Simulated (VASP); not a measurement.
## CrO2: magnetic orders

Is CrO2 a ferromagnet or an antiferromagnet at this level? The start is a cell from a database of measured crystal structures.

Program: VASP 6.6.1. Level of theory: r2SCAN, DFT+U (Cr d 4 eV), spin-polarised, from parallel moments; plane waves and PAW (Cr_pv, O), in the first sound run; inputs show where later runs differ. Results are calculated unless marked as measured.

Most raw output is cut from this account.

### Step 1. Set-up

It takes space group P4_2/mnm (No. 136, tetragonal). Conventional cell: a = 4.421 Å, b = 4.421 Å, c = 2.917 Å, α = 90.00°, β = 90.00°, γ = 90.00°. Nearest to Cr lie 6 O at 1.88 to 1.92 Å. Nearest to O lie 3 Cr at 1.88 to 1.92 Å. Farther neighbours and most contacts between anions are not listed.

As a file:

```xyz
6
Lattice="4.4210 0.0000 0.0000 0.0000 4.4210 0.0000 0.0000 0.0000 2.9170" Properties=species:S:1:pos:R:3 pbc="T T T"
Cr    2.2105    2.2105    1.4585
Cr    0.0000    0.0000    0.0000
O     3.5412    0.8798    1.4585
O     3.0903    3.0903    0.0000
O     0.8798    3.5412    1.4585
O     1.3307    1.3307    0.0000
```

### Step 2. Magnetic order, start order fm, signs ++

Each run starts from other signs of the moments at the same geometry and cutoff; gentle mixing helps it keep them. Any wave vector in a name is a fraction of the reciprocal vectors of the first cell as typed.

File INCAR:

```
SYSTEM = CrO2
PREC = Accurate
ENCUT = 480
EDIFF = 1E-06
NELM = 150
ISMEAR = 0
SIGMA = 0.05
LREAL = .FALSE.
ALGO = Normal
METAGGA = R2SCAN
LASPH = .TRUE.
NBANDS = 33
ISPIN = 2
MAGMOM = 3 3 0 0 0 0
LDAU = .TRUE.
LDAUTYPE = 2
LDAUL = 2 -1
LDAUU = 4 0
LDAUJ = 0 0
LDAUPRINT = 1
LMAXMIX = 4
LORBIT = 11
LWAVE = .FALSE.
LCHARG = .TRUE.
KPAR = 2
AMIX = 0.2
BMIX = 1E-04
AMIX_MAG = 0.8
BMIX_MAG = 1E-04
```

File POSCAR:

```
CrO2
1.0
    4.4210000000      0.0000000000      0.0000000000
    0.0000000000      4.4210000000      0.0000000000
    0.0000000000      0.0000000000      2.9170000000
Cr O
2 4
Direct
    0.5000000000      0.5000000000      0.5000000000
    0.0000000000      0.0000000000      0.0000000000
    0.8010000000      0.1990000000      0.5000000000
    0.6990000000      0.6990000000      0.0000000000
    0.1990000000      0.8010000000      0.5000000000
    0.3010000000      0.3010000000      0.0000000000
```

File KPOINTS:

```
Automatic mesh
0
Gamma
4 4 6
0 0 0
```

Potentials, in the order of the species: Cr_pv and O (PBE family, release 64).

Run with:

```console
mpirun -np 2 vasp_std
```

Run time: 2.4 min. Hardware: 2 MPI ranks of Intel Xeon 6975P-C (Granite Rapids), shared host; peak memory 0.43 GiB; 4.7 min of CPU time.

The magnetic state follows from one typed start and may not be the lowest. The k-mesh is coarse for a metal. The PAW data sets were made with PBE, which is usual practice but a small mismatch for other functionals.

This step gave:

```
electronic cycles                                 : 44
electrons                                         : 48
free energy (TOTEN)                               : -60.9617 eV
energy at zero smearing                           : -60.9609 eV
Fermi energy                                      : 4.971 eV
moment of the cell, from the last line of the log : 4 μB
metallic                                          : yes
```

Spin moment in the PAW sphere by atom:

```csv
atom,spin moment in the PAW sphere (μB)
Cr1,2.59
Cr2,2.59
O3,-0.24
O4,-0.24
O5,-0.24
O6,-0.24
```

Force by atom:

| atom | x (eV/Å) | y (eV/Å) | z (eV/Å) | size |
| --- | --- | --- | --- | --- |
| Cr1 | 0.0000 | 0.0000 | 0.0000 | 0.0000 |
| Cr2 | 0.0000 | 0.0000 | 0.0000 | 0.0000 |
| O3 | -0.0667 | 0.0667 | 0.0000 | 0.0944 |
| O4 | 0.0667 | 0.0667 | 0.0000 | 0.0944 |
| O5 | 0.0667 | -0.0667 | 0.0000 | 0.0944 |
| O6 | -0.0667 | -0.0667 | 0.0000 | 0.0944 |

Spin density in the ab plane at fractional z = 0.000, with atoms of Cr and O within 0.2 Å of it.

Ten even steps from '0' (-0.5 e/Å³) to '9' (3.0 e/Å³), each cell a mean:
```
86311111111125
43211111111112
11111111000111
11111111000011
11111111000011
11111111100011
11111111111111
11110111111111
11100011111111
11100001111111
11100011111111
21111111111123
63111111111136
96211111111148
```
Columns run along a (4.4 Å), rows up along b (4.4 Å). Atoms in or near the plane, at fractional coordinates: Cr at (0.00, 0.00), O at (0.70, 0.70), O at (0.30, 0.30).

Valence density in the ab plane at fractional z = 0.000, with atoms of Cr and O within 0.2 Å of it. It is the smooth field of the valence electrons, not physical close to the nuclei.

Ten even steps from '0' (0 e/Å³) to '9' (11 e/Å³), each cell a mean:
```
85100000000026
32000000000012
00000000123100
00000000256300
00000000255200
00000000122100
00000000000000
00011100000000
00034310000000
00146410000000
00134310000000
11011000000001
63100000000025
96100000000038
```
Columns run along a (4.4 Å), rows up along b (4.4 Å). Atoms in or near the plane, at fractional coordinates: Cr at (0.00, 0.00), O at (0.70, 0.70), O at (0.30, 0.30).

The largest moment at the end is 2.59 μB, and the moments of the cell sum to 4.00 μB.

### Step 3. Magnetic order, start order AFM 1, signs +-

This step: r2SCAN, DFT+U (Cr d 4 eV), spin-polarised, from moments of both signs; plane waves and PAW (Cr_pv, O) (VASP 6.6.1).

INCAR: that of step 2 with these lines changed.

```diff
@@ -13,3 +13,3 @@
 ISPIN = 2
-MAGMOM = 3 3 0 0 0 0
+MAGMOM = 3 -3 0 0 0 0
 LDAU = .TRUE.
```

POSCAR is that of step 2.

KPOINTS is that of step 2.

Run with:

```console
mpirun -np 2 vasp_std
```

Wall time 1.8 min (2 MPI ranks); peak memory 0.42 GiB; 3.5 min of CPU time.

The gap is read on the k-mesh alone, so it is an upper bound where the band edges lie off the mesh.

A gap read on the k-mesh alone can miss the band edges.

This step gave:

| Quantity | Value |
| --- | --- |
| electronic cycles | 34 |
| free energy (TOTEN) | -60.6315 eV |
| Fermi energy | 4.983 eV |
| metallic | no |
| gap on the k-mesh | 0.3572 eV |
| least direct gap on the k-mesh | 0.3578 eV |

Spin moment in the PAW sphere by atom:

```csv
atom,spin moment in the PAW sphere (μB)
Cr1,2.17
Cr2,-2.17
O3,-0.03
O4,0.03
O5,-0.03
O6,0.03
```

Force by atom:

```
atom  x (eV/Å)  y (eV/Å)  z (eV/Å)   size
 Cr1     0.000     0.000     0.000  0.000
 Cr2     0.000     0.000     0.000  0.000
  O3    -0.176     0.176     0.000  0.248
  O4     0.176     0.176     0.000  0.248
  O5     0.176    -0.176     0.000  0.248
  O6    -0.176    -0.176     0.000  0.248
```

Spin density in the ab plane at fractional z = 0.000, with atoms of Cr and O within 0.2 Å of it.

Ten even steps from '0' (-2.6 e/Å³) to '9' (0.1 e/Å³), each cell a mean:
```
23799999999985
66899999999998
99999999999999
99999999999999
99999999999999
99999999999999
99999999999999
99999999999999
99999999999999
99999999999999
99999999999999
89999999999987
47999999999963
04899999999962
```
Columns run along a (4.4 Å), rows up along b (4.4 Å). Atoms in or near the plane, at fractional coordinates: Cr at (0.00, 0.00), O at (0.70, 0.70), O at (0.30, 0.30).

Valence density in the ab plane at fractional z = 0.000, with atoms of Cr and O within 0.2 Å of it. It is the smooth field of the valence electrons, not physical close to the nuclei.

Values in e/Å³, 14 rows by 14 columns, each cell a mean:
```
 9  6  2  0  0  0  0  0  0  0  0  1  3  8
 4  3  1  0  0  0  0  0  0  1  1  1  1  3
 1  0  0  0  0  0  0  0  1  3  3  2  1  1
 0  0  0  0  0  0  0  1  3  6  7  3  1  0
 0  0  0  0  0  0  0  1  3  6  6  3  1  0
 0  0  0  0  0  0  0  0  1  3  3  1  0  0
 0  0  0  0  0  0  0  0  0  1  1  0  0  0
 0  0  0  1  2  1  1  0  0  0  0  0  0  0
 0  0  1  4  5  4  1  0  0  0  0  0  0  0
 0  0  2  5  7  5  2  0  0  0  0  0  0  0
 0  1  1  4  5  4  1  0  0  0  0  0  0  0
 2  1  1  1  2  1  0  0  0  0  0  0  1  2
 7  5  1  1  0  0  0  0  0  0  0  0  3  6
11  7  2  0  0  0  0  0  0  0  0  1  4  9
```
Columns run along a (4.4 Å), rows up along b (4.4 Å). Atoms in or near the plane, at fractional coordinates: Cr at (0.00, 0.00), O at (0.70, 0.70), O at (0.30, 0.30).

The largest moment at the end is 2.17 μB, and the moments of the cell sum to 0.00 μB.

### Step 4. No spin polarisation

This step: r2SCAN, DFT+U (Cr d 4 eV), no spin polarisation; plane waves and PAW (Cr_pv, O) (VASP 6.6.1).

A run without spin shows what magnetism as such gains.

INCAR: that of step 3 with these lines changed.

```diff
@@ -11,5 +11,3 @@
 LASPH = .TRUE.
-NBANDS = 33
-ISPIN = 2
-MAGMOM = 3 -3 0 0 0 0
+NBANDS = 30
 LDAU = .TRUE.
@@ -23,3 +21,3 @@
 LWAVE = .FALSE.
-LCHARG = .TRUE.
+LCHARG = .FALSE.
 KPAR = 2
```

POSCAR is that of step 3.

KPOINTS is that of step 3.

Run with:

```console
mpirun -np 2 vasp_std
```

Run time: 69 s. Hardware: 2 MPI ranks; peak memory 0.34 GiB.

This run has no spin polarisation, although Cr can carry a moment.

Numbers from this step:

```yaml
electronic_cycles: 43
free_energy_toten: -55.5381 eV
energy_at_zero_smearing: -55.5325 eV
fermi_energy: 5.555 eV
metallic: yes
```

Force by atom:

```csv
atom,x (eV/Å),y (eV/Å),z (eV/Å),size
Cr1,0.000,0.000,0.000,0.000
Cr2,0.000,0.000,0.000,0.000
O3,-0.461,0.461,0.000,0.653
O4,0.461,0.461,0.000,0.653
O5,0.461,-0.461,0.000,0.653
O6,-0.461,-0.461,0.000,0.653
```

Energy at zero smearing: -55.53253 eV.

### Step 5. Summary

This step: collinear magnetic orders, r2SCAN, DFT+U (Cr d 4 eV); plane waves and PAW (VASP 6.6.1).

Derived from the runs above.

This step gave:

```
mean moment in the lowest run : 2.594 μB
```

Orders, by row:

| order | signs | energy above the lowest (meV/magnetic atom) | total moment (μB) | mean moment on carriers (μB) | gap on the mesh (eV) | signs at the end, of the atoms given a moment |
| --- | --- | --- | --- | --- | --- | --- |
| fm | ++ | 0 | 4 | 2.594 | 0 | ++ |
| afm 1 | +- | 164.7 | 0 | 2.17 | 0.3572 | +- |
| nm |  | 2714 | 0 | 0 | 0 | - |

### Step 6. Magnetic order, bad settings

This step: r2SCAN, DFT+U (Cr d 4 eV), spin-polarised, from parallel moments; plane waves and PAW (Cr_pv, O) (VASP 6.6.1).

As a lesson, the run is repeated with a fault in its input.

File INCAR:

```
SYSTEM = CrO2
PREC = Accurate
ENCUT = 35
EDIFF = 1E-05
NELM = 62
ISMEAR = 0
SIGMA = 0.05
LREAL = .FALSE.
ALGO = Normal
METAGGA = R2SCAN
LASPH = .TRUE.
NBANDS = 33
ISPIN = 2
MAGMOM = 3 3 0 0 0 0
LDAU = .TRUE.
LDAUTYPE = 2
LDAUL = 2 -1
LDAUU = 4 0
LDAUJ = 0 0
LDAUPRINT = 1
LMAXMIX = 4
LORBIT = 11
LWAVE = .FALSE.
LCHARG = .FALSE.
KPAR = 2
```

POSCAR is that of step 4.

KPOINTS is that of step 4.

Run with:

```console
mpirun -np 2 vasp_std
```

The job ended after 3.2 s (2 MPI ranks).

The program stopped with an error after it had entered the main loop, so the run gives no result. The fault in the input: cutoff typed in rydberg.

### Step 7. Summary of results

- mean moment in the lowest run: 2.59 μB

What this shows: The lowest run started as fm and holds 2.59 μB on average over the atoms that were given a moment; the next state, from afm 1, lies 164.7 meV a magnetic atom higher. It ends with the signs ++ and a net moment of 4.00 μB a cell: all moments parallel. The cell was not relaxed for each state; their pressures run from 5.4 to 8.6 GPa, which can move the order. On this k mesh the moments and energy differences of a metal are not converged, and no denser mesh was tried, so the order found is tentative. Only these collinear orders were tried, and their comparison leaves spin-orbit coupling out.

[Lines on the potential files, build, host, timing and source positions are cut from VASP's logs without a mark.]

[Logs are printed without paths, hosts, clocks, repeated set-up lines and the standing remarks that a program may print on its own settings, such as how far it seeks lower states.]

[Hosts, paths, dates, database ids (printed as entryN), source tags and the programs' standing remarks are cut or masked in the printed files.]

[Runs that stopped without an error message from VASP are left out.]

[In band tables of VASP the shares of atoms and orbitals are scaled to a sum of 1 inside the atoms' spheres.]
